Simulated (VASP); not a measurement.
# YRh (Pm-3m) in VASP: notebook

The runs below take YRh through single point, with PBEsol.

Program: VASP 6.6.1. These are calculated values, not measurements. Logs are shortened: lines on timing, memory, paths and dates and some standing lists are left out, and cuts for length are marked.

### Step 1. The crystal as given

Symmetry: Pm-3m, No. 221, cubic system. Conventional cell: a = 3.314 Å, b = 3.314 Å, c = 3.314 Å, α = 90.00°, β = 90.00°, γ = 90.00°. Y (site symmetry m-3m) has 8 Rh at 2.87 Å as nearest neighbours. Rh (site symmetry m-3m) is surrounded by 8 Y at 2.87 Å.

### Step 2. Single point, PBEsol

File INCAR:

```
PREC     = Accurate       # precision mode
ENCUT    = 520            # plane-wave cutoff, eV
EDIFF    = 1E-7           # SCF threshold, eV
ISMEAR   = -1             # smearing method
SIGMA    = 0.05           # smearing width, eV
LREAL    = False          # projectors in reciprocal space
LASPH    = True           # aspherical terms in the spheres
NELM     = 80             # most SCF steps
ALGO     = Normal         # electronic algorithm
ISIF     = 2              # what is computed and relaxed
LWAVE    = False          # write WAVECAR
LCHARG   = True           # write CHGCAR
GGA      = PS             # functional
LELF     = True           # ELF
LVHAR    = True         
NBANDS   = 20             # bands
```

File KPOINTS:

```
regular mesh
0
Gamma
  7 7 7
```

File POSCAR:

```
YRh
1.0
    3.3136101309      0.0000000000      0.0000000000
    0.0000000000      3.3136101309      0.0000000000
    0.0000000000      0.0000000000      3.3136101309
Y Rh
1 1
Direct
    0.5000000000      0.5000000000      0.5000000000
    0.0000000000      0.0000000000      0.0000000000
```

Potentials or basis: VASP PAW PBE potentials, release 64 (Y_sv, Rh_pv).

Started as:

```
cat potpaw_PBE.64/Y_sv/POTCAR potpaw_PBE.64/Rh_pv/POTCAR > POTCAR
mpirun -np 1 vasp_std > vasp.out
```

OUTCAR:

```text
PREC = Accurate
   ENCUT = 520
   EDIFF = 1E-7
   ISMEAR = -1
   LREAL = False
   LASPH = True
   NELM = 80
   ISIF = 2
   GGA = PS

 ion  position               nearest neighbor table
   1  0.500  0.500  0.500-   2 2.87   2 2.87   2 2.87   2 2.87   2 2.87   2 2.87   2 2.87   2 2.87

   2  0.000  0.000  0.000-   1 2.87   1 2.87   1 2.87   1 2.87   1 2.87   1 2.87   1 2.87   1 2.87

  LATTYP: Found a simple cubic cell.
 ALAT       =     3.3136101309

  Lattice vectors:

 A1 = (   3.3136101309,   0.0000000000,   0.0000000000)
 A2 = (   0.0000000000,   3.3136101309,   0.0000000000)
 A3 = (   0.0000000000,   0.0000000000,   3.3136101309)

Analysis of symmetry for initial positions (statically):
=====================================================================
 Subroutine PRICEL returns:
 Original cell was already a primitive cell.

 Routine SETGRP: Setting up the symmetry group for a
 simple cubic supercell.

 Subroutine GETGRP returns: Found 48 space group operations
 (whereof 48 operations were pure point group operations)
 out of a pool of 48 trial point group operations.

The static configuration has the point symmetry O_h .

Analysis of symmetry for dynamics (positions and initial velocities):
=====================================================================
 Subroutine PRICEL returns:
 Original cell was already a primitive cell.

 Routine SETGRP: Setting up the symmetry group for a
 simple cubic supercell.

 Subroutine GETGRP returns: Found 48 space group operations
 (whereof 48 operations were pure point group operations)
 out of a pool of 48 trial point group operations.

The dynamic configuration has the point symmetry O_h .

 Subroutine INISYM returns: Found 48 space group operations
 (whereof 48 operations are pure point group operations),
 and found     1 'primitive' translations

----------------------------------------------------------------------------------------

                                     Primitive cell

  volume of cell :      36.3835

  direct lattice vectors                    reciprocal lattice vectors
     3.313610131  0.000000000  0.000000000     0.301785654  0.000000000  0.000000000
     0.000000000  3.313610131  0.000000000     0.000000000  0.301785654  0.000000000
     0.000000000  0.000000000  3.313610131     0.000000000  0.000000000  0.301785654

  length of vectors
     3.313610131  3.313610131  3.313610131     0.301785654  0.301785654  0.301785654

  position of ions in fractional coordinates (direct lattice)
     0.500000000  0.500000000  0.500000000
     0.000000000  0.000000000  0.000000000

  ion indices of the primitive-cell ions
   primitive index   ion index
                 1           1
                 2           2

----------------------------------------------------------------------------------------

 KPOINTS: regular mesh

Automatic generation of k-mesh.
 Grid dimensions read from file:
 generate k-points for:    7    7    7

 Generating k-lattice:

  Cartesian coordinates                     Fractional coordinates (reciprocal lattice)
     0.043112236  0.000000000  0.000000000     0.142857143  0.000000000  0.000000000
     0.000000000  0.043112236  0.000000000     0.000000000  0.142857143  0.000000000
     0.000000000  0.000000000  0.043112236     0.000000000  0.000000000  0.142857143

  Length of vectors
     0.043112236  0.043112236  0.043112236

  Shift w.r.t. Gamma in fractional coordinates (k-lattice)
     0.000000000  0.000000000  0.000000000

 Subroutine IBZKPT returns following result:
 ===========================================

 Found     20 irreducible k-points:

 Following reciprocal coordinates:
            Coordinates               Weight
  0.000000  0.000000  0.000000      1.000000
  0.142857  0.000000  0.000000      6.000000
  0.285714  0.000000  0.000000      6.000000
  0.428571  0.000000  0.000000      6.000000
  0.142857  0.142857  0.000000     12.000000
  0.285714  0.142857  0.000000     24.000000
[... 12 lines left out ...]
  0.428571  0.428571  0.285714     24.000000
  0.428571  0.428571  0.428571      8.000000
   k-points           NKPTS =     20   k-points in BZ     NKDIM =     20   number of bands    NBANDS=     20
   number of dos      NEDOS =    301   number of ions     NIONS =      2
   total plane-waves  NPLWV =  21952
   dimension x,y,z NGX =    28 NGY =   28 NGZ =   28
   dimension x,y,z NGXF=    56 NGYF=   56 NGZF=   56
   ions per type =               1   1
   NGX,Y,Z   is equivalent  to a cutoff of  14.05, 14.05, 14.05 a.u.
   NGXF,Y,Z  is equivalent  to a cutoff of  28.10, 28.10, 28.10 a.u.
 SYSTEM =  unknown system
   PREC   = accura    normal or accurate (medium, high low for compatibility)
   ISTART =      0    job   : 0-new  1-cont  2-samecut
   ICHARG =      2    charge: 1-file 2-atom 10-const
   ISPIN  =      1    spin polarized calculation?
   LNONCOLLINEAR =      F non collinear calculations
   LSORBIT =      F    spin-orbit coupling
   LASPH  =      T    aspherical Exc in radial PAW
   ENCUT  =  520.0 eV  38.22 Ry    6.18 a.u.   6.16  6.16  6.16*2*pi/ulx,y,z
   NELM   =     80;   NELMIN=  2; NELMDL= -5     # of ELM steps
   EDIFF  = 0.1E-06   stopping-criterion for ELM
   LREAL  =      F    real-space projection
   EDIFFG = 0.1E-05   stopping-criterion for IOM
   NSW    =      0    number of steps for IOM
   IBRION =     -1    ionic relax: 0-MD 1-quasi-New 2-CG
   NFREE  =      0    steps in history (QN), initial steepest desc. (CG)
   ISIF   =      2    stress and relaxation
   ISYM   =      2    0-nonsym 1-usesym 2-fastsym
   POTIM  = 0.5000    time-step for ionic-motion
   TEBEG  =    0.0;   TEEND  =   0.0 temperature during run
   PSTRESS=    0.0 pullay stress
   NELECT =      26.0000    total number of electrons
   NUPDOWN=      -1.0000    fix difference up-down
   EMIN   =  10.00;   EMAX   =-10.00  energy-range for DOS
   EFERMI =   0.00;   METHOD = LEGACY
   ISMEAR =    -1;   SIGMA  =   0.05  broadening in eV -4-tet -1-fermi 0-gaus
   EFERMI_NEDOS =   21; number of points for ismear=-14 and -15
   IALGO  =     38    algorithm
   IMIX   =      4    mixing-type and parameters
     AMIX     =   0.40;   BMIX     =  1.00
     AMIX_MAG =   1.60;   BMIX_MAG =  1.00
  volume/ion in A,a.u.               =      18.19       122.76
  Fermi-wavevector in a.u.,A,eV,Ry     =   1.463630  2.765859 29.146561  2.142212
  Thomas-Fermi vector in A             =   2.579702
   LORBIT       =      0    0 simple, 1 ext, 2 COOP (PROOUT), +10 PAW based schemes
   GGA     = PS    functional components
   LHFCALC =     F    Hartree Fock is set to
   AEXX    =    0.0000 exact exchange contribution
   IVDW    =     0    specifies the selected vdW correction
   LEPSILON=     F    determine dielectric tensor
   LRPA    =     F    only Hartree local field effects (RPA)
 non-spin polarized calculation
  energy-cutoff  :      520.00
  volume of cell :       36.38
 maximum number of plane-waves:       992
 NGX is ok and might be reduce to    28
   NGX = 13   NGY = 13   NGZ = 13

 number of electron      25.9999995 magnetization

 Free energy of the ion-electron system (eV)
  ---------------------------------------------------
  ext. energy  EPLUGINS =         0.00000000
  ---------------------------------------------------
  free energy    TOTEN  =       -16.55488883 eV

  energy without entropy =      -16.54688282  energy(sigma->0) =      -16.55088582

 E-fermi :   7.3825     XC(G=0): -12.2838

 val. band max:        7.3504908486   @ k =   0.4286   0.4286   0.4286
 cond. band min:       7.4069394542   @ k =   0.4286   0.4286   0.0000
 fundamental gap:      0.0564486055
 Fermi energy:         7.3824987456

 k-point     1 :       0.0000    0.0000    0.0000
  band No.  band energies     occupation
      1     -38.6066      2.00000
      2     -38.6066      2.00000
      3     -38.6066      2.00000
      4     -34.4671      2.00000
      5     -14.2608      2.00000
      6     -14.2608      2.00000
[... 12 lines left out ...]
     19      15.9395      0.00000
     20      15.9395      0.00000

 k-point     2 :       0.1429    0.0000    0.0000
  band No.  band energies     occupation
      1     -38.6173      2.00000
      2     -38.6058      2.00000
      3     -38.6058      2.00000
      4     -34.4514      2.00000
      5     -14.4096      2.00000
      6     -14.2541      2.00000
[... 12 lines left out ...]
     19      14.9658      0.00000
     20      17.7089      0.00000

 k-point     3 :       0.2857    0.0000    0.0000
  band No.  band energies     occupation
      1     -38.6411      2.00000
      2     -38.6040      2.00000
      3     -38.6040      2.00000
      4     -34.4160      2.00000
      5     -14.7283      2.00000
      6     -14.2389      2.00000
[... 12 lines left out ...]
     19      13.9985      0.00000
     20      20.3277      0.00000

 k-point     4 :       0.4286    0.0000    0.0000
  band No.  band energies     occupation
      1     -38.6601      2.00000
      2     -38.6025      2.00000
      3     -38.6025      2.00000
      4     -34.3876      2.00000
      5     -14.9704      2.00000
      6     -14.2267      2.00000
[... 12 lines left out ...]
     19      14.7515      0.00000
     20      20.9570      0.00000

 k-point     5 :       0.1429    0.1429    0.0000
  band No.  band energies     occupation
      1     -38.6179      2.00000
      2     -38.6142      2.00000
      3     -38.6050      2.00000
      4     -34.4373      2.00000
      5     -14.4175      2.00000
      6     -14.3782      2.00000
[... 12 lines left out ...]
     19      15.7097      0.00000
     20      17.2928      0.00000
[... 261 lines left out ...]
      6     -14.6070      2.00000
[... 12 lines left out ...]
     19      17.4961      0.00000
     20      18.8010      0.00000

 k-point    18 :       0.4286    0.2857    0.2857
  band No.  band energies     occupation
      1     -38.6449      2.00000
      2     -38.6275      2.00000
      3     -38.6263      2.00000
      4     -34.3309      2.00000
      5     -14.8278      2.00000
      6     -14.5947      2.00000
[... 12 lines left out ...]
     19      16.8056      0.00000
     20      16.9793      0.00000

 k-point    19 :       0.4286    0.4286    0.2857
  band No.  band energies     occupation
      1     -38.6420      2.00000
      2     -38.6414      2.00000
      3     -38.6251      2.00000
      4     -34.3132      2.00000
      5     -14.8014      2.00000
      6     -14.7993      2.00000
[... 12 lines left out ...]
     19      15.6695      0.00000
     20      16.7837      0.00000

 k-point    20 :       0.4286    0.4286    0.4286
  band No.  band energies     occupation
      1     -38.6399      2.00000
      2     -38.6395      2.00000
      3     -38.6395      2.00000
      4     -34.2933      2.00000
      5     -14.7886      2.00000
      6     -14.7886      2.00000
[... 12 lines left out ...]
     19      16.2103      0.00000
     20      18.0362      0.00000

------------------------ aborting loop because EDIFF is reached ----------------------------------------

  FORCE on cell =-STRESS in cart. coord.  units (eV):
  Direction    XX          YY          ZZ          XY          YZ          ZX
  --------------------------------------------------------------------------------------
  -------------------------------------------------------------------------------------
  Total        1.9208916      1.9208916      1.9208916     -0.0000000      0.0000000      0.0000000
  in kB       84.5880870     84.5880870     84.5880870     -0.0000000      0.0000000      0.0000000
  external PRESSURE =      84.5880870 kB  Pullay stress =       0.0000000 kB

 VOLUME and BASIS-vectors are now :
 -----------------------------------------------------------------------------
  energy-cutoff  :      520.00
  volume of cell :       36.38
      direct lattice vectors                 reciprocal lattice vectors
     3.313610131  0.000000000  0.000000000     0.301785654  0.000000000  0.000000000
     0.000000000  3.313610131  0.000000000     0.000000000  0.301785654  0.000000000
     0.000000000  0.000000000  3.313610131     0.000000000  0.000000000  0.301785654

 POSITION                                       TOTAL-FORCE (eV/Angst)
 -----------------------------------------------------------------------------------
      1.65681      1.65681      1.65681         0.000000      0.000000      0.000000
      0.00000      0.00000      0.00000         0.000000      0.000000      0.000000
 -----------------------------------------------------------------------------------
    total drift:                               -0.000000      0.000000      0.000000

  FREE ENERGIE OF THE ION-ELECTRON SYSTEM (eV)
  ---------------------------------------------------
  free  energy   TOTEN  =       -16.5548888251 eV

  energy  without entropy=      -16.5468828237  energy(sigma->0) =      -16.55088582
```

It took 13 s on 1 thread of Intel Xeon 6975P-C, shared host; peak memory 0.17 GiB.

What came out:

```yaml
Free_energy: -16.5549 eV
Pressure: 8.5 GPa
Band_gap_on_the_k_mesh: none (metal or under the smearing width)
```

Caveat: the PAW data sets were made with another functional, which shifts forces and pressure a little.

### Step 3. Single point, PBEsol

This run uses another cell than the first one, of 18.72 Å³/atom, 1.029 times its volume.

File INCAR:

```
PREC = Accurate
ENCUT = 520
EDIFF = 1E-6
ISMEAR = -1
SIGMA = 0.05
LREAL = False
LASPH = True
NELM = 100
ALGO = Normal
ISIF = 2
LWAVE = False
LCHARG = True
GGA = PS
LELF = True
LVHAR = True
NBANDS = 20
```

File KPOINTS:

```
Automatic mesh
0
Gamma
  7 7 7
```

File POSCAR:

```
YRh
1.0
    3.3453212456      0.0000000000      0.0000000000
    0.0000000000      3.3453212456      0.0000000000
    0.0000000000      0.0000000000      3.3453212456
Y Rh
1 1
Direct
    0.5000000000      0.5000000000      0.5000000000
    0.0000000000      0.0000000000      0.0000000000
```

Potentials or basis: VASP PAW PBE potentials, release 64 (Y_sv, Rh_pv).

Started as:

```
cat potpaw_PBE.64/Y_sv/POTCAR potpaw_PBE.64/Rh_pv/POTCAR > POTCAR
mpirun -np 1 vasp_std > vasp.out
```

Wall time 13 s (1 thread of Intel Xeon 6975P-C, shared host); peak memory 0.18 GiB.

Results (log left out):

```
Free energy            : -16.5967 eV
Pressure               : 4.2 GPa
Band gap on the k mesh : none (metal or under the smearing width)
```

Levels at points of the mesh, in eV from the Fermi level:
| k point | band 11 | band 12 | band 13 | band 14 | band 15 | band 16 |
| --- | --- | --- | --- | --- | --- | --- |
| (0.00, 0.00, 0.00) | -1.72 | -1.72 | -1.72 | 2.35 | 2.35 | 6.30 |

Caveat: the PAW data sets were made with another functional, which shifts forces and pressure a little.

[end of part 1 of 2]
